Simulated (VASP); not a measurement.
# YZn (Fm-3m) in VASP: single point with r2SCAN

Aim: the single point of YZn with r2SCAN.

All numbers are computed with VASP 6.6.1; they aren't measurements. Logs are shortened: lines on timing, memory, paths and dates and some standing lists are left out, and cuts for length are marked.

## Step 1: The cell of the first run

Symmetry: Fm-3m, No. 225, cubic system. Conventional cell: a = 5.926 Å, b = 5.926 Å, c = 5.926 Å, α = 90.00°, β = 90.00°, γ = 90.00°. Y (site symmetry m-3m) has 6 Zn at 2.96 Å within 3.9 Å. Within 3.9 Å of Zn (site symmetry m-3m) lie 6 Y at 2.96 Å.

## Step 2: Single point, r2SCAN

Input file POSCAR:

```
YZn
1.0
    4.1902960000      0.0000000000      0.0000000000
    2.0951480000      3.6289027854      0.0000000000
    2.0951480000      1.2096342618      3.4213623571
Y Zn
1 1
Direct
    0.0000000000      0.0000000000      0.0000000000
    0.5000000000      0.5000000000      0.5000000000
```

Input file INCAR.step1:

```
ALGO     = Normal         # electronic algorithm
EDIFF    = 1E-5           # SCF threshold, eV
ENCUT    = 550            # plane-wave cutoff, eV
GGA      = PE             # functional
GGA_COMPAT= False        
ISMEAR   = -1             # smearing method
LASPH    = True           # aspherical terms in the spheres
LCHARG   = False          # write CHGCAR
LREAL    = False          # projectors in reciprocal space
LWAVE    = True           # write WAVECAR
NBANDS   = 18             # bands
NELM     = 120            # most SCF steps
PREC     = Accurate       # precision mode
SIGMA    = 0.05           # smearing width, eV
```

Input file INCAR.step2:

```
ALGO     = Normal         # electronic algorithm
EDIFF    = 1E-6           # SCF threshold, eV
ENCUT    = 550            # plane-wave cutoff, eV
GGA_COMPAT= False        
ISIF     = 2              # what is computed and relaxed
ISMEAR   = -1             # smearing method
ISTART   = 1            
LASPH    = True           # aspherical terms in the spheres
LCHARG   = True           # write CHGCAR
LELF     = True           # ELF
LMIXTAU  = True         
LREAL    = False          # projectors in reciprocal space
LVHAR    = True         
LWAVE    = False          # write WAVECAR
METAGGA  = R2SCAN         # meta-GGA
NBANDS   = 18             # bands
NELM     = 120            # most SCF steps
PREC     = Accurate       # precision mode
SIGMA    = 0.05           # smearing width, eV
```

Input file KPOINTS:

```
k-points
0
Gamma
  6 6 6
```

Potentials or basis: VASP PAW PBE potentials, release 64 (Y_sv, Zn).

The run is started by

```
$ cat potpaw_PBE.64/Y_sv/POTCAR potpaw_PBE.64/Zn/POTCAR > POTCAR
$ cp INCAR.step1 INCAR
$ mpirun -np 1 vasp_std > vasp.out
$ cp INCAR.step2 INCAR
$ mpirun -np 1 vasp_std > vasp.out
```

OUTCAR:

```text
EDIFF = 1E-6
   ENCUT = 550
   ISIF = 2
   ISMEAR = -1
   ISTART = 1
   LASPH = True
   LREAL = False
   METAGGA = R2SCAN
   NELM = 120
   PREC = Accurate

 ion  position               nearest neighbor table
   1  0.000  0.000  0.000-   2 2.96   2 2.96   2 2.96   2 2.96   2 2.96   2 2.96
   2  0.500  0.500  0.500-   1 2.96   1 2.96   1 2.96   1 2.96   1 2.96   1 2.96

  LATTYP: Found a face centered cubic cell.
 ALAT       =     5.9259734336

  Lattice vectors:

 A1 = (   4.1902960000,   0.0000000000,   0.0000000000)
 A2 = (   2.0951480000,   3.6289027854,   0.0000000000)
 A3 = (   2.0951480000,   1.2096342618,   3.4213623571)

Analysis of symmetry for initial positions (statically):
=====================================================================
 Subroutine PRICEL returns:
 Original cell was already a primitive cell.

 Routine SETGRP: Setting up the symmetry group for a
 face centered cubic supercell.

 Subroutine GETGRP returns: Found 48 space group operations
 (whereof 48 operations were pure point group operations)
 out of a pool of 48 trial point group operations.

The static configuration has the point symmetry O_h .

Analysis of symmetry for dynamics (positions and initial velocities):
=====================================================================
 Subroutine PRICEL returns:
 Original cell was already a primitive cell.

 Routine SETGRP: Setting up the symmetry group for a
 face centered cubic supercell.

 Subroutine GETGRP returns: Found 48 space group operations
 (whereof 48 operations were pure point group operations)
 out of a pool of 48 trial point group operations.

The dynamic configuration has the point symmetry O_h .

 Subroutine INISYM returns: Found 48 space group operations
 (whereof 48 operations are pure point group operations),
 and found     1 'primitive' translations

----------------------------------------------------------------------------------------

                                     Primitive cell

  volume of cell :      52.0258

  direct lattice vectors                    reciprocal lattice vectors
     4.190296000  0.000000000  0.000000000     0.238646625 -0.137782693 -0.097427077
     2.095148000  3.628902785  0.000000000     0.000000000  0.275565387 -0.097427077
     2.095148000  1.209634262  3.421362357     0.000000000  0.000000000  0.292281231

  length of vectors
     4.190296000  4.190296000  4.190296000     0.292281231  0.292281231  0.292281231

  position of ions in fractional coordinates (direct lattice)
     0.000000000  0.000000000  0.000000000
     0.500000000  0.500000000  0.500000000

  ion indices of the primitive-cell ions
   primitive index   ion index
                 1           1
                 2           2

----------------------------------------------------------------------------------------

 KPOINTS: k-points

Automatic generation of k-mesh.
 Grid dimensions read from file:
 generate k-points for:    6    6    6

 Generating k-lattice:

  Cartesian coordinates                     Fractional coordinates (reciprocal lattice)
     0.039774438 -0.022963782 -0.016237846     0.166666667  0.000000000 -0.000000000
     0.000000000  0.045927564 -0.016237846     0.000000000  0.166666667  0.000000000
     0.000000000  0.000000000  0.048713538     0.000000000  0.000000000  0.166666667

  Length of vectors
     0.048713538  0.048713538  0.048713538

  Shift w.r.t. Gamma in fractional coordinates (k-lattice)
     0.000000000  0.000000000  0.000000000

 Subroutine IBZKPT returns following result:
 ===========================================

 Found     16 irreducible k-points:

 Following reciprocal coordinates:
            Coordinates               Weight
  0.000000  0.000000  0.000000      1.000000
  0.166667  0.000000  0.000000      8.000000
  0.333333  0.000000  0.000000      8.000000
  0.500000  0.000000  0.000000      4.000000
  0.166667  0.166667  0.000000      6.000000
  0.333333  0.166667  0.000000     24.000000
[... 8 lines left out ...]
 -0.333333  0.333333  0.166667     24.000000
 -0.333333  0.500000  0.166667     12.000000
   k-points           NKPTS =     16   k-points in BZ     NKDIM =     16   number of bands    NBANDS=     18
   number of dos      NEDOS =    301   number of ions     NIONS =      2
   total plane-waves  NPLWV =  32768
   dimension x,y,z NGX =    32 NGY =   32 NGZ =   32
   dimension x,y,z NGXF=    64 NGYF=   64 NGZF=   64
   ions per type =               1   1
   NGX,Y,Z   is equivalent  to a cutoff of  12.70, 12.70, 12.70 a.u.
   NGXF,Y,Z  is equivalent  to a cutoff of  25.39, 25.39, 25.39 a.u.
 SYSTEM =  unknown system
   PREC   = accura    normal or accurate (medium, high low for compatibility)
   ISTART =      1    job   : 0-new  1-cont  2-samecut
   ICHARG =      0    charge: 1-file 2-atom 10-const
   ISPIN  =      1    spin polarized calculation?
   LNONCOLLINEAR =      F non collinear calculations
   LSORBIT =      F    spin-orbit coupling
   LASPH  =      T    aspherical Exc in radial PAW
   ENCUT  =  550.0 eV  40.42 Ry    6.36 a.u.   8.01  8.01  8.01*2*pi/ulx,y,z
   NELM   =    120;   NELMIN=  2; NELMDL=  0     # of ELM steps
   EDIFF  = 0.1E-05   stopping-criterion for ELM
   LREAL  =      F    real-space projection
   EDIFFG = 0.1E-04   stopping-criterion for IOM
   NSW    =      0    number of steps for IOM
   IBRION =     -1    ionic relax: 0-MD 1-quasi-New 2-CG
   NFREE  =      0    steps in history (QN), initial steepest desc. (CG)
   ISIF   =      2    stress and relaxation
   ISYM   =      2    0-nonsym 1-usesym 2-fastsym
   POTIM  = 0.5000    time-step for ionic-motion
   TEBEG  =    0.0;   TEEND  =   0.0 temperature during run
   PSTRESS=    0.0 pullay stress
   NELECT =      23.0000    total number of electrons
   NUPDOWN=      -1.0000    fix difference up-down
   EMIN   =  10.00;   EMAX   =-10.00  energy-range for DOS
   EFERMI =   0.00;   METHOD = LEGACY
   ISMEAR =    -1;   SIGMA  =   0.05  broadening in eV -4-tet -1-fermi 0-gaus
   EFERMI_NEDOS =   21; number of points for ismear=-14 and -15
   IALGO  =     38    algorithm
   IMIX   =      4    mixing-type and parameters
     AMIX     =   0.40;   BMIX     =  1.00
     AMIX_MAG =   1.60;   BMIX_MAG =  1.00
  volume/ion in A,a.u.               =      26.01       175.54
  Fermi-wavevector in a.u.,A,eV,Ry     =   1.247128  2.356730 21.161530  1.555329
  Thomas-Fermi vector in A             =   2.381274
   LORBIT       =      0    0 simple, 1 ext, 2 COOP (PROOUT), +10 PAW based schemes
   METAGGA = R2SCAN    functional components
   LHFCALC =     F    Hartree Fock is set to
   AEXX    =    0.0000 exact exchange contribution
   IVDW    =     0    specifies the selected vdW correction
   LEPSILON=     F    determine dielectric tensor
   LRPA    =     F    only Hartree local field effects (RPA)
 non-spin polarized calculation
  energy-cutoff  :      550.00
  volume of cell :       52.03
 maximum number of plane-waves:      1536
   NGX = 17   NGY = 17   NGZ = 17

 number of electron      22.9999986 magnetization

 Free energy of the ion-electron system (eV)
  ---------------------------------------------------
  ext. energy  EPLUGINS =         0.00000000
  ---------------------------------------------------
  free energy    TOTEN  =       -29.40930286 eV

  energy without entropy =      -29.39410960  energy(sigma->0) =      -29.40170623

 E-fermi :   2.3124     XC(G=0): -10.4852

 val. band max:        2.2627230347   @ k =  -0.3333   0.1667   0.0000
 cond. band min:       2.4141044429   @ k =  -0.1667   0.1667  -0.0000
 fundamental gap:      0.1513814082
 Fermi energy:         2.3124066820

 k-point     1 :       0.0000    0.0000    0.0000
  band No.  band energies     occupation
      1     -42.1308      2.00000
      2     -21.3805      2.00000
      3     -21.3805      2.00000
      4     -21.3805      2.00000
      5      -5.2105      2.00000
      6      -5.2105      2.00000
[... 10 lines left out ...]
     17       7.4554      0.00000
     18       7.4554      0.00000

 k-point     2 :       0.1667    0.0000    0.0000
  band No.  band energies     occupation
      1     -42.1284      2.00000
      2     -21.4165      2.00000
      3     -21.3859      2.00000
      4     -21.3859      2.00000
      5      -5.1841      2.00000
      6      -5.1841      2.00000
[... 10 lines left out ...]
     17       8.9346      0.00000
     18       8.9346      0.00000

 k-point     3 :       0.3333    0.0000    0.0000
  band No.  band energies     occupation
      1     -42.1237      2.00000
      2     -21.4875      2.00000
      3     -21.3966      2.00000
      4     -21.3966      2.00000
      5      -5.1331      2.00000
      6      -5.1331      2.00000
[... 10 lines left out ...]
     17       9.6295      0.00000
     18      11.0099      0.00000

 k-point     4 :       0.5000    0.0000    0.0000
  band No.  band energies     occupation
      1     -42.1214      2.00000
      2     -21.5224      2.00000
      3     -21.4020      2.00000
      4     -21.4020      2.00000
      5      -5.1134      2.00000
      6      -5.1096      2.00000
[... 207 lines left out ...]
      4     -21.4131      2.00000
      5      -5.1635      2.00000
      6      -5.1422      2.00000
[... 10 lines left out ...]
     17       7.6614      0.00000
     18       9.5445      0.00000

 k-point    15 :      -0.3333    0.3333    0.1667
  band No.  band energies     occupation
      1     -42.1192      2.00000
      2     -21.4879      2.00000
      3     -21.4520      2.00000
      4     -21.4213      2.00000
      5      -5.1593      2.00000
      6      -5.1132      2.00000
[... 10 lines left out ...]
     17       8.2168      0.00000
     18       8.8327      0.00000

 k-point    16 :      -0.3333    0.5000    0.1667
  band No.  band energies     occupation
      1     -42.1185      2.00000
      2     -21.4874      2.00000
      3     -21.4496      2.00000
      4     -21.4344      2.00000
      5      -5.1771      2.00000
      6      -5.1554      2.00000
[... 10 lines left out ...]
     17       6.8308      0.00000
     18       8.3113      0.00000

------------------------ aborting loop because EDIFF is reached ----------------------------------------

  FORCE on cell =-STRESS in cart. coord.  units (eV):
  Direction    XX          YY          ZZ          XY          YZ          ZX
  --------------------------------------------------------------------------------------
  -------------------------------------------------------------------------------------
  Total       -0.2852559     -0.2852559     -0.2852559      0.0000000      0.0000000      0.0000000
  in kB       -8.7846847     -8.7846847     -8.7846847      0.0000000      0.0000000      0.0000000
  external PRESSURE =      -8.7846847 kB  Pullay stress =       0.0000000 kB

 VOLUME and BASIS-vectors are now :
 -----------------------------------------------------------------------------
  energy-cutoff  :      550.00
  volume of cell :       52.03
      direct lattice vectors                 reciprocal lattice vectors
     4.190296000  0.000000000  0.000000000     0.238646625 -0.137782693 -0.097427077
     2.095148000  3.628902785  0.000000000     0.000000000  0.275565387 -0.097427077
     2.095148000  1.209634262  3.421362357     0.000000000  0.000000000  0.292281231

 POSITION                                       TOTAL-FORCE (eV/Angst)
 -----------------------------------------------------------------------------------
      0.00000      0.00000      0.00000         0.000000      0.000000      0.000000
      4.19030      2.41927      1.71068        -0.000000     -0.000000      0.000000
 -----------------------------------------------------------------------------------
    total drift:                               -0.000000      0.000000     -0.000000

  FREE ENERGIE OF THE ION-ELECTRON SYSTEM (eV)
  ---------------------------------------------------
  free  energy   TOTEN  =       -29.4093028577 eV

  energy  without entropy=      -29.3941095995  energy(sigma->0) =      -29.40170623
```

Run time: 2.4 min. Hardware: 1 thread of Intel Xeon 8259CL, shared host; peak memory 0.21 GiB.

Results:

```
Free energy            : -29.4093 eV
Pressure               : -0.9 GPa
Band gap on the k mesh : zero (an odd number of electrons leaves a band half filled)
```

Caveat: the PAW data sets were made with another functional, which shifts forces and pressure a little.
